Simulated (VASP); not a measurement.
A run of VASP 6.6.1 is set up as follows.

INCAR

```
  PREC = Accurate
  ENCUT = 520
  EDIFF = 1E-8
  ISMEAR = -1
  SIGMA = 0.01
  LREAL = Auto
  LASPH = True
  NELM = 100
  ALGO = Fast
  ISIF = 2
  LWAVE = False
  LCHARG = False
  GGA = PE
  LEFG = True
  NBANDS = 114
```

Contents of KPOINTS:

```
Automatic mesh
0
Gamma
  3 3 3
```

Contents of POSCAR:

```
Ca8IF15
1.0
    0.0000000000      5.4620000000      5.4620000000
    5.4620000000      0.0000000000      5.4620000000
    5.4620000000      5.4620000000      0.0000000000
Ca I F
8 1 15
Direct
    0.0000000000      0.0000000000      0.0000000000
    0.0000000000      0.0000000000      0.5000000000
    0.0000000000      0.5000000000      0.0000000000
    0.0000000000      0.5000000000      0.5000000000
    0.5000000000      0.0000000000      0.0000000000
    0.5000000000      0.0000000000      0.5000000000
    0.5000000000      0.5000000000      0.0000000000
    0.5000000000      0.5000000000      0.5000000000
    0.1250000000      0.1250000000      0.1250000000
    0.1250000000      0.1250000000      0.6250000000
    0.1250000000      0.6250000000      0.1250000000
    0.1250000000      0.6250000000      0.6250000000
    0.6250000000      0.1250000000      0.1250000000
    0.6250000000      0.1250000000      0.6250000000
    0.6250000000      0.6250000000      0.1250000000
    0.6250000000      0.6250000000      0.6250000000
    0.3750000000      0.3750000000      0.3750000000
    0.3750000000      0.3750000000      0.8750000000
    0.3750000000      0.8750000000      0.3750000000
    0.3750000000      0.8750000000      0.8750000000
    0.8750000000      0.3750000000      0.3750000000
    0.8750000000      0.3750000000      0.8750000000
    0.8750000000      0.8750000000      0.3750000000
    0.8750000000      0.8750000000      0.8750000000
```

Potentials or basis: VASP PAW PBE potentials, release 64 (Ca_sv, I, F).

Run with:

```sh
$ cat potpaw_PBE.64/Ca_sv/POTCAR potpaw_PBE.64/I/POTCAR potpaw_PBE.64/F/POTCAR > POTCAR
$ mpirun -np 1 vasp_std > vasp.out
```

Estimate the band gap on the k mesh.

5.93 eV, direct.

What does it give for the largest force?

7.294 eV/Å.

What does it give for the pressure?

16.6 GPa.

Forces on the atoms (eV/Å):
```
Ca  -4.211 -4.211 -4.211
Ca   4.211  4.211 -4.211
Ca   4.211 -4.211  4.211
Ca  -0.018  0.018  0.018
Ca  -4.211  4.211  4.211
Ca   0.018 -0.018  0.018
Ca   0.018  0.018 -0.018
Ca  -0.018 -0.018 -0.018
I    0.000  0.000  0.000
F    0.000  0.000  0.061
F    0.000  0.061  0.000
F   -0.061  0.000  0.000
F    0.061  0.000  0.000
F    0.000 -0.061  0.000
F    0.000  0.000 -0.061
F    0.000  0.000  0.000
F    0.000  0.000  0.000
F    0.000  0.000  0.885
F    0.000  0.885  0.000
F   -0.885  0.000  0.000
F    0.885  0.000  0.000
F    0.000 -0.885  0.000
F    0.000  0.000 -0.885
F    0.000  0.000  0.000
```

Caveat: so large a pressure means that the cell lies far from this level's equilibrium, or that cutoff or potentials fall short; spin-orbit coupling is left out, which moves the levels of the heavy elements. As with any semilocal functional, this PBE gap is likely too small.

Run time: the VASP run behind this (24 atoms in its input) needed 13 min (wall time) on one MPI rank of Intel Xeon Platinum 8488C (Sapphire Rapids). The host was shared with other jobs.
